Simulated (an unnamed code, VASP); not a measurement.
# Cross-check of Sn between VASP and the unnamed code, part 2 of 3

Aim: how closely do two programs agree when they are given the same cell, functional and k mesh? The structure shown is the end of the unnamed-code relaxation below.

VASP 6.6.1 and the unnamed code.

So far: The structure; the unnamed code: relaxation, PBEsol.

### 3. VASP: single point, PBEsol

Level of this step: PBEsol; plane waves and PAW (Sn_d) (VASP).

The same cell, functional, mesh and smearing now go to VASP, with its own data sets.

Lines of VASP's logs that name or quote its potential files are left out.

Input file INCAR:

```
SYSTEM = Sn
PREC = Accurate
ENCUT = 500
EDIFF = 1E-06
NELM = 120
ISMEAR = 0
SIGMA = 0.015
LREAL = .FALSE.
ALGO = Normal
GGA = PS
NBANDS = 20
LORBIT = 11
LWAVE = .FALSE.
LCHARG = .FALSE.
ISIF = 2
ISYM = 2
LASPH = .TRUE.
GGA_COMPAT = .FALSE.
KPAR = 2
```

Input file POSCAR:

```
Sn
1.0
    0.0000000000      3.1388805130      3.3991756413
    3.1388805130      0.0000000000      3.3991756413
    3.1388805130      3.1388805130      0.0000000000
Sn
2
Direct
    0.5000052369      0.5000052369      0.4998697387
    0.7499947631      0.7499947631      0.7501302613
```

Input file KPOINTS:

```
Points of the shifted mesh
1728
Reciprocal
 0.0416666667  0.0416666667  0.0416666667 1
 0.0416666667  0.0416666667  0.1250000000 1
 0.0416666667  0.0416666667  0.2083333333 1
 0.0416666667  0.0416666667  0.2916666667 1
 0.0416666667  0.0416666667  0.3750000000 1
 0.0416666667  0.0416666667  0.4583333333 1
 0.0416666667  0.0416666667  0.5416666667 1
 0.0416666667  0.0416666667  0.6250000000 1
 0.0416666667  0.0416666667  0.7083333333 1
 0.0416666667  0.0416666667  0.7916666667 1
 0.0416666667  0.0416666667  0.8750000000 1
 0.0416666667  0.0416666667  0.9583333333 1
 0.0416666667  0.1250000000  0.0416666667 1
 0.0416666667  0.1250000000  0.1250000000 1
 0.0416666667  0.1250000000  0.2083333333 1
 0.0416666667  0.1250000000  0.2916666667 1
 0.0416666667  0.1250000000  0.3750000000 1
 0.0416666667  0.1250000000  0.4583333333 1
 0.0416666667  0.1250000000  0.5416666667 1
 0.0416666667  0.1250000000  0.6250000000 1
 0.0416666667  0.1250000000  0.7083333333 1
 0.0416666667  0.1250000000  0.7916666667 1
 0.0416666667  0.1250000000  0.8750000000 1
 0.0416666667  0.1250000000  0.9583333333 1
 0.0416666667  0.2083333333  0.0416666667 1
 0.0416666667  0.2083333333  0.1250000000 1
 0.0416666667  0.2083333333  0.2083333333 1
 0.0416666667  0.2083333333  0.2916666667 1
 0.0416666667  0.2083333333  0.3750000000 1
 0.0416666667  0.2083333333  0.4583333333 1
 0.0416666667  0.2083333333  0.5416666667 1
 0.0416666667  0.2083333333  0.6250000000 1
 0.0416666667  0.2083333333  0.7083333333 1
 0.0416666667  0.2083333333  0.7916666667 1
 0.0416666667  0.2083333333  0.8750000000 1
 0.0416666667  0.2083333333  0.9583333333 1
 0.0416666667  0.2916666667  0.0416666667 1
 0.0416666667  0.2916666667  0.1250000000 1
 0.0416666667  0.2916666667  0.2083333333 1
 0.0416666667  0.2916666667  0.2916666667 1
 0.0416666667  0.2916666667  0.3750000000 1
 0.0416666667  0.2916666667  0.4583333333 1
 0.0416666667  0.2916666667  0.5416666667 1
 0.0416666667  0.2916666667  0.6250000000 1
 0.0416666667  0.2916666667  0.7083333333 1
 0.0416666667  0.2916666667  0.7916666667 1
 0.0416666667  0.2916666667  0.8750000000 1
 0.0416666667  0.2916666667  0.9583333333 1
 0.0416666667  0.3750000000  0.0416666667 1
 0.0416666667  0.3750000000  0.1250000000 1
 0.0416666667  0.3750000000  0.2083333333 1
 0.0416666667  0.3750000000  0.2916666667 1
 0.0416666667  0.3750000000  0.3750000000 1
 0.0416666667  0.3750000000  0.4583333333 1
 0.0416666667  0.3750000000  0.5416666667 1
 0.0416666667  0.3750000000  0.6250000000 1
 0.0416666667  0.3750000000  0.7083333333 1
 0.0416666667  0.3750000000  0.7916666667 1
 0.0416666667  0.3750000000  0.8750000000 1
 0.0416666667  0.3750000000  0.9583333333 1
 0.0416666667  0.4583333333  0.0416666667 1
 0.0416666667  0.4583333333  0.1250000000 1
 0.0416666667  0.4583333333  0.2083333333 1
 0.0416666667  0.4583333333  0.2916666667 1
 0.0416666667  0.4583333333  0.3750000000 1
 0.0416666667  0.4583333333  0.4583333333 1
 0.0416666667  0.4583333333  0.5416666667 1
 0.0416666667  0.4583333333  0.6250000000 1
 0.0416666667  0.4583333333  0.7083333333 1
 0.0416666667  0.4583333333  0.7916666667 1
 0.0416666667  0.4583333333  0.8750000000 1
 0.0416666667  0.4583333333  0.9583333333 1
 0.0416666667  0.5416666667  0.0416666667 1
 0.0416666667  0.5416666667  0.1250000000 1
 0.0416666667  0.5416666667  0.2083333333 1
 0.0416666667  0.5416666667  0.2916666667 1
 0.0416666667  0.5416666667  0.3750000000 1
 0.0416666667  0.5416666667  0.4583333333 1
 0.0416666667  0.5416666667  0.5416666667 1
 0.0416666667  0.5416666667  0.6250000000 1
 0.0416666667  0.5416666667  0.7083333333 1
 0.0416666667  0.5416666667  0.7916666667 1
 0.0416666667  0.5416666667  0.8750000000 1
 0.0416666667  0.5416666667  0.9583333333 1
 0.0416666667  0.6250000000  0.0416666667 1
 0.0416666667  0.6250000000  0.1250000000 1
 0.0416666667  0.6250000000  0.2083333333 1
 0.0416666667  0.6250000000  0.2916666667 1
 0.0416666667  0.6250000000  0.3750000000 1
 0.0416666667  0.6250000000  0.4583333333 1
 0.0416666667  0.6250000000  0.5416666667 1
 0.0416666667  0.6250000000  0.6250000000 1
 0.0416666667  0.6250000000  0.7083333333 1
 0.0416666667  0.6250000000  0.7916666667 1
 0.0416666667  0.6250000000  0.8750000000 1
 0.0416666667  0.6250000000  0.9583333333 1
 0.0416666667  0.7083333333  0.0416666667 1
 0.0416666667  0.7083333333  0.1250000000 1
 0.0416666667  0.7083333333  0.2083333333 1
 0.0416666667  0.7083333333  0.2916666667 1
 0.0416666667  0.7083333333  0.3750000000 1
 0.0416666667  0.7083333333  0.4583333333 1
 0.0416666667  0.7083333333  0.5416666667 1
 0.0416666667  0.7083333333  0.6250000000 1
 0.0416666667  0.7083333333  0.7083333333 1
 0.0416666667  0.7083333333  0.7916666667 1
 0.0416666667  0.7083333333  0.8750000000 1
 0.0416666667  0.7083333333  0.9583333333 1
 0.0416666667  0.7916666667  0.0416666667 1
 0.0416666667  0.7916666667  0.1250000000 1
 0.0416666667  0.7916666667  0.2083333333 1
 0.0416666667  0.7916666667  0.2916666667 1
[... 1390 lines left out ...]
 0.8750000000  0.4583333333  0.1250000000 1
 0.8750000000  0.4583333333  0.2083333333 1
 0.8750000000  0.4583333333  0.2916666667 1
 0.8750000000  0.4583333333  0.3750000000 1
 0.8750000000  0.4583333333  0.4583333333 1
 0.8750000000  0.4583333333  0.5416666667 1
 0.8750000000  0.4583333333  0.6250000000 1
 0.8750000000  0.4583333333  0.7083333333 1
 0.8750000000  0.4583333333  0.7916666667 1
 0.8750000000  0.4583333333  0.8750000000 1
 0.8750000000  0.4583333333  0.9583333333 1
 0.8750000000  0.5416666667  0.0416666667 1
 0.8750000000  0.5416666667  0.1250000000 1
 0.8750000000  0.5416666667  0.2083333333 1
 0.8750000000  0.5416666667  0.2916666667 1
 0.8750000000  0.5416666667  0.3750000000 1
 0.8750000000  0.5416666667  0.4583333333 1
 0.8750000000  0.5416666667  0.5416666667 1
 0.8750000000  0.5416666667  0.6250000000 1
 0.8750000000  0.5416666667  0.7083333333 1
 0.8750000000  0.5416666667  0.7916666667 1
 0.8750000000  0.5416666667  0.8750000000 1
 0.8750000000  0.5416666667  0.9583333333 1
 0.8750000000  0.6250000000  0.0416666667 1
 0.8750000000  0.6250000000  0.1250000000 1
 0.8750000000  0.6250000000  0.2083333333 1
 0.8750000000  0.6250000000  0.2916666667 1
 0.8750000000  0.6250000000  0.3750000000 1
 0.8750000000  0.6250000000  0.4583333333 1
 0.8750000000  0.6250000000  0.5416666667 1
 0.8750000000  0.6250000000  0.6250000000 1
 0.8750000000  0.6250000000  0.7083333333 1
 0.8750000000  0.6250000000  0.7916666667 1
 0.8750000000  0.6250000000  0.8750000000 1
 0.8750000000  0.6250000000  0.9583333333 1
 0.8750000000  0.7083333333  0.0416666667 1
 0.8750000000  0.7083333333  0.1250000000 1
 0.8750000000  0.7083333333  0.2083333333 1
 0.8750000000  0.7083333333  0.2916666667 1
 0.8750000000  0.7083333333  0.3750000000 1
 0.8750000000  0.7083333333  0.4583333333 1
 0.8750000000  0.7083333333  0.5416666667 1
 0.8750000000  0.7083333333  0.6250000000 1
 0.8750000000  0.7083333333  0.7083333333 1
 0.8750000000  0.7083333333  0.7916666667 1
 0.8750000000  0.7083333333  0.8750000000 1
 0.8750000000  0.7083333333  0.9583333333 1
 0.8750000000  0.7916666667  0.0416666667 1
 0.8750000000  0.7916666667  0.1250000000 1
 0.8750000000  0.7916666667  0.2083333333 1
 0.8750000000  0.7916666667  0.2916666667 1
 0.8750000000  0.7916666667  0.3750000000 1
 0.8750000000  0.7916666667  0.4583333333 1
 0.8750000000  0.7916666667  0.5416666667 1
 0.8750000000  0.7916666667  0.6250000000 1
 0.8750000000  0.7916666667  0.7083333333 1
 0.8750000000  0.7916666667  0.7916666667 1
 0.8750000000  0.7916666667  0.8750000000 1
 0.8750000000  0.7916666667  0.9583333333 1
 0.8750000000  0.8750000000  0.0416666667 1
 0.8750000000  0.8750000000  0.1250000000 1
 0.8750000000  0.8750000000  0.2083333333 1
 0.8750000000  0.8750000000  0.2916666667 1
 0.8750000000  0.8750000000  0.3750000000 1
 0.8750000000  0.8750000000  0.4583333333 1
 0.8750000000  0.8750000000  0.5416666667 1
 0.8750000000  0.8750000000  0.6250000000 1
 0.8750000000  0.8750000000  0.7083333333 1
 0.8750000000  0.8750000000  0.7916666667 1
 0.8750000000  0.8750000000  0.8750000000 1
 0.8750000000  0.8750000000  0.9583333333 1
 0.8750000000  0.9583333333  0.0416666667 1
 0.8750000000  0.9583333333  0.1250000000 1
 0.8750000000  0.9583333333  0.2083333333 1
 0.8750000000  0.9583333333  0.2916666667 1
 0.8750000000  0.9583333333  0.3750000000 1
 0.8750000000  0.9583333333  0.4583333333 1
 0.8750000000  0.9583333333  0.5416666667 1
 0.8750000000  0.9583333333  0.6250000000 1
 0.8750000000  0.9583333333  0.7083333333 1
 0.8750000000  0.9583333333  0.7916666667 1
 0.8750000000  0.9583333333  0.8750000000 1
 0.8750000000  0.9583333333  0.9583333333 1
 0.9583333333  0.0416666667  0.0416666667 1
 0.9583333333  0.0416666667  0.1250000000 1
 0.9583333333  0.0416666667  0.2083333333 1
 0.9583333333  0.0416666667  0.2916666667 1
 0.9583333333  0.0416666667  0.3750000000 1
 0.9583333333  0.0416666667  0.4583333333 1
 0.9583333333  0.0416666667  0.5416666667 1
 0.9583333333  0.0416666667  0.6250000000 1
 0.9583333333  0.0416666667  0.7083333333 1
 0.9583333333  0.0416666667  0.7916666667 1
 0.9583333333  0.0416666667  0.8750000000 1
 0.9583333333  0.0416666667  0.9583333333 1
 0.9583333333  0.1250000000  0.0416666667 1
 0.9583333333  0.1250000000  0.1250000000 1
 0.9583333333  0.1250000000  0.2083333333 1
 0.9583333333  0.1250000000  0.2916666667 1
 0.9583333333  0.1250000000  0.3750000000 1
 0.9583333333  0.1250000000  0.4583333333 1
 0.9583333333  0.1250000000  0.5416666667 1
 0.9583333333  0.1250000000  0.6250000000 1
 0.9583333333  0.1250000000  0.7083333333 1
 0.9583333333  0.1250000000  0.7916666667 1
 0.9583333333  0.1250000000  0.8750000000 1
 0.9583333333  0.1250000000  0.9583333333 1
 0.9583333333  0.2083333333  0.0416666667 1
 0.9583333333  0.2083333333  0.1250000000 1
 0.9583333333  0.2083333333  0.2083333333 1
 0.9583333333  0.2083333333  0.2916666667 1
 0.9583333333  0.2083333333  0.3750000000 1
 0.9583333333  0.2083333333  0.4583333333 1
 0.9583333333  0.2083333333  0.5416666667 1
 0.9583333333  0.2083333333  0.6250000000 1
 0.9583333333  0.2083333333  0.7083333333 1
 0.9583333333  0.2083333333  0.7916666667 1
 0.9583333333  0.2083333333  0.8750000000 1
 0.9583333333  0.2083333333  0.9583333333 1
 0.9583333333  0.2916666667  0.0416666667 1
 0.9583333333  0.2916666667  0.1250000000 1
 0.9583333333  0.2916666667  0.2083333333 1
 0.9583333333  0.2916666667  0.2916666667 1
 0.9583333333  0.2916666667  0.3750000000 1
 0.9583333333  0.2916666667  0.4583333333 1
 0.9583333333  0.2916666667  0.5416666667 1
 0.9583333333  0.2916666667  0.6250000000 1
 0.9583333333  0.2916666667  0.7083333333 1
 0.9583333333  0.2916666667  0.7916666667 1
 0.9583333333  0.2916666667  0.8750000000 1
 0.9583333333  0.2916666667  0.9583333333 1
 0.9583333333  0.3750000000  0.0416666667 1
 0.9583333333  0.3750000000  0.1250000000 1
 0.9583333333  0.3750000000  0.2083333333 1
 0.9583333333  0.3750000000  0.2916666667 1
 0.9583333333  0.3750000000  0.3750000000 1
 0.9583333333  0.3750000000  0.4583333333 1
 0.9583333333  0.3750000000  0.5416666667 1
 0.9583333333  0.3750000000  0.6250000000 1
 0.9583333333  0.3750000000  0.7083333333 1
 0.9583333333  0.3750000000  0.7916666667 1
 0.9583333333  0.3750000000  0.8750000000 1
 0.9583333333  0.3750000000  0.9583333333 1
 0.9583333333  0.4583333333  0.0416666667 1
 0.9583333333  0.4583333333  0.1250000000 1
 0.9583333333  0.4583333333  0.2083333333 1
 0.9583333333  0.4583333333  0.2916666667 1
 0.9583333333  0.4583333333  0.3750000000 1
 0.9583333333  0.4583333333  0.4583333333 1
 0.9583333333  0.4583333333  0.5416666667 1
 0.9583333333  0.4583333333  0.6250000000 1
 0.9583333333  0.4583333333  0.7083333333 1
 0.9583333333  0.4583333333  0.7916666667 1
 0.9583333333  0.4583333333  0.8750000000 1
 0.9583333333  0.4583333333  0.9583333333 1
 0.9583333333  0.5416666667  0.0416666667 1
 0.9583333333  0.5416666667  0.1250000000 1
 0.9583333333  0.5416666667  0.2083333333 1
 0.9583333333  0.5416666667  0.2916666667 1
 0.9583333333  0.5416666667  0.3750000000 1
 0.9583333333  0.5416666667  0.4583333333 1
 0.9583333333  0.5416666667  0.5416666667 1
 0.9583333333  0.5416666667  0.6250000000 1
 0.9583333333  0.5416666667  0.7083333333 1
 0.9583333333  0.5416666667  0.7916666667 1
 0.9583333333  0.5416666667  0.8750000000 1
 0.9583333333  0.5416666667  0.9583333333 1
 0.9583333333  0.6250000000  0.0416666667 1
 0.9583333333  0.6250000000  0.1250000000 1
 0.9583333333  0.6250000000  0.2083333333 1
 0.9583333333  0.6250000000  0.2916666667 1
 0.9583333333  0.6250000000  0.3750000000 1
 0.9583333333  0.6250000000  0.4583333333 1
 0.9583333333  0.6250000000  0.5416666667 1
 0.9583333333  0.6250000000  0.6250000000 1
 0.9583333333  0.6250000000  0.7083333333 1
 0.9583333333  0.6250000000  0.7916666667 1
 0.9583333333  0.6250000000  0.8750000000 1
 0.9583333333  0.6250000000  0.9583333333 1
 0.9583333333  0.7083333333  0.0416666667 1
 0.9583333333  0.7083333333  0.1250000000 1
 0.9583333333  0.7083333333  0.2083333333 1
 0.9583333333  0.7083333333  0.2916666667 1
 0.9583333333  0.7083333333  0.3750000000 1
 0.9583333333  0.7083333333  0.4583333333 1
 0.9583333333  0.7083333333  0.5416666667 1
 0.9583333333  0.7083333333  0.6250000000 1
 0.9583333333  0.7083333333  0.7083333333 1
 0.9583333333  0.7083333333  0.7916666667 1
 0.9583333333  0.7083333333  0.8750000000 1
 0.9583333333  0.7083333333  0.9583333333 1
 0.9583333333  0.7916666667  0.0416666667 1
 0.9583333333  0.7916666667  0.1250000000 1
 0.9583333333  0.7916666667  0.2083333333 1
 0.9583333333  0.7916666667  0.2916666667 1
 0.9583333333  0.7916666667  0.3750000000 1
 0.9583333333  0.7916666667  0.4583333333 1
 0.9583333333  0.7916666667  0.5416666667 1
 0.9583333333  0.7916666667  0.6250000000 1
 0.9583333333  0.7916666667  0.7083333333 1
 0.9583333333  0.7916666667  0.7916666667 1
 0.9583333333  0.7916666667  0.8750000000 1
 0.9583333333  0.7916666667  0.9583333333 1
 0.9583333333  0.8750000000  0.0416666667 1
 0.9583333333  0.8750000000  0.1250000000 1
 0.9583333333  0.8750000000  0.2083333333 1
 0.9583333333  0.8750000000  0.2916666667 1
 0.9583333333  0.8750000000  0.3750000000 1
 0.9583333333  0.8750000000  0.4583333333 1
 0.9583333333  0.8750000000  0.5416666667 1
 0.9583333333  0.8750000000  0.6250000000 1
 0.9583333333  0.8750000000  0.7083333333 1
 0.9583333333  0.8750000000  0.7916666667 1
 0.9583333333  0.8750000000  0.8750000000 1
 0.9583333333  0.8750000000  0.9583333333 1
 0.9583333333  0.9583333333  0.0416666667 1
 0.9583333333  0.9583333333  0.1250000000 1
 0.9583333333  0.9583333333  0.2083333333 1
 0.9583333333  0.9583333333  0.2916666667 1
 0.9583333333  0.9583333333  0.3750000000 1
 0.9583333333  0.9583333333  0.4583333333 1
 0.9583333333  0.9583333333  0.5416666667 1
 0.9583333333  0.9583333333  0.6250000000 1
 0.9583333333  0.9583333333  0.7083333333 1
 0.9583333333  0.9583333333  0.7916666667 1
 0.9583333333  0.9583333333  0.8750000000 1
 0.9583333333  0.9583333333  0.9583333333 1
```

PAW data sets: Sn_d (PBE family, release 64).

Launch:

```
> mpirun -np 2 vasp_std
```

The log of the run:

```text
[banner, memory and clock lines left out]
running    2 mpi-ranks, on    1 nodes
 distrk:  each k-point on    1 cores,    2 groups
 distr:  one band on    1 cores,    1 groups

 POSCAR found type information on POSCAR Sn
 POSCAR found :  1 types and       2 ions
|                                                                             |
|               ----> ADVICE to this user running VASP <----                  |
|                                                                             |
|     You enforced a specific xc type in the INCAR file but a different       |
|     [... a line on the potential file left out ...]
|     I HOPE YOU KNOW WHAT YOU ARE DOING!                                     |
|                                                                             |

 LDA part: xc-table for (Slater+PW92), standard interpolation
 POSCAR, INCAR and KPOINTS ok, starting setup
 FFT: planning ... GRIDC
 FFT: planning ... GRID_SOFT
 FFT: planning ... GRID
 WAVECAR not read
 entering main loop
       N       E                     dE             d eps       ncg     rms          rms(c)
DAV:   1     0.221074398251E+03    0.22107E+03   -0.14790E+04 69576   0.201E+03
DAV:   2     0.147742271394E+02   -0.20630E+03   -0.20251E+03 69344   0.441E+02
DAV:   3    -0.778698302583E+01   -0.22561E+02   -0.22412E+02 78944   0.142E+02
DAV:   4    -0.850411823006E+01   -0.71714E+00   -0.71676E+00 78552   0.286E+01
DAV:   5    -0.852885102367E+01   -0.24733E-01   -0.24732E-01 94568   0.517E+00    0.336E+00
DAV:   6    -0.845343228412E+01    0.75419E-01   -0.45776E-02 93384   0.281E+00    0.190E+00
DAV:   7    -0.841712662541E+01    0.36306E-01   -0.57798E-02 77548   0.270E+00    0.167E-01
DAV:   8    -0.841811897774E+01   -0.99235E-03   -0.75726E-03 76436   0.106E+00    0.562E-02
DAV:   9    -0.841835533572E+01   -0.23636E-03   -0.35063E-04 87204   0.150E-01    0.109E-02
DAV:  10    -0.841836418506E+01   -0.88493E-05   -0.19063E-05 83032   0.421E-02    0.506E-03
DAV:  11    -0.841836555327E+01   -0.13682E-05   -0.25043E-06 61004   0.127E-02    0.777E-04
DAV:  12    -0.841836541820E+01    0.13507E-06   -0.22971E-07 46712   0.729E-03
   1 F= -.84183654E+01 E0= -.84183646E+01  d E =-.153674E-05
```

(Part 2 of 3 ends here.)

[Lines on the potential files, build, host, timing and source positions are cut from VASP's logs without a mark.]

[Logs are printed without paths, hosts, clocks, repeated set-up lines and the standing remarks that a program may print on its own settings, such as how far it seeks lower states.]

[Hosts, paths, dates, database ids (printed as entryN), source tags and the programs' standing remarks are cut or masked in the printed files.]

[VASP runs that did not converge can be left out without a line of their own.]
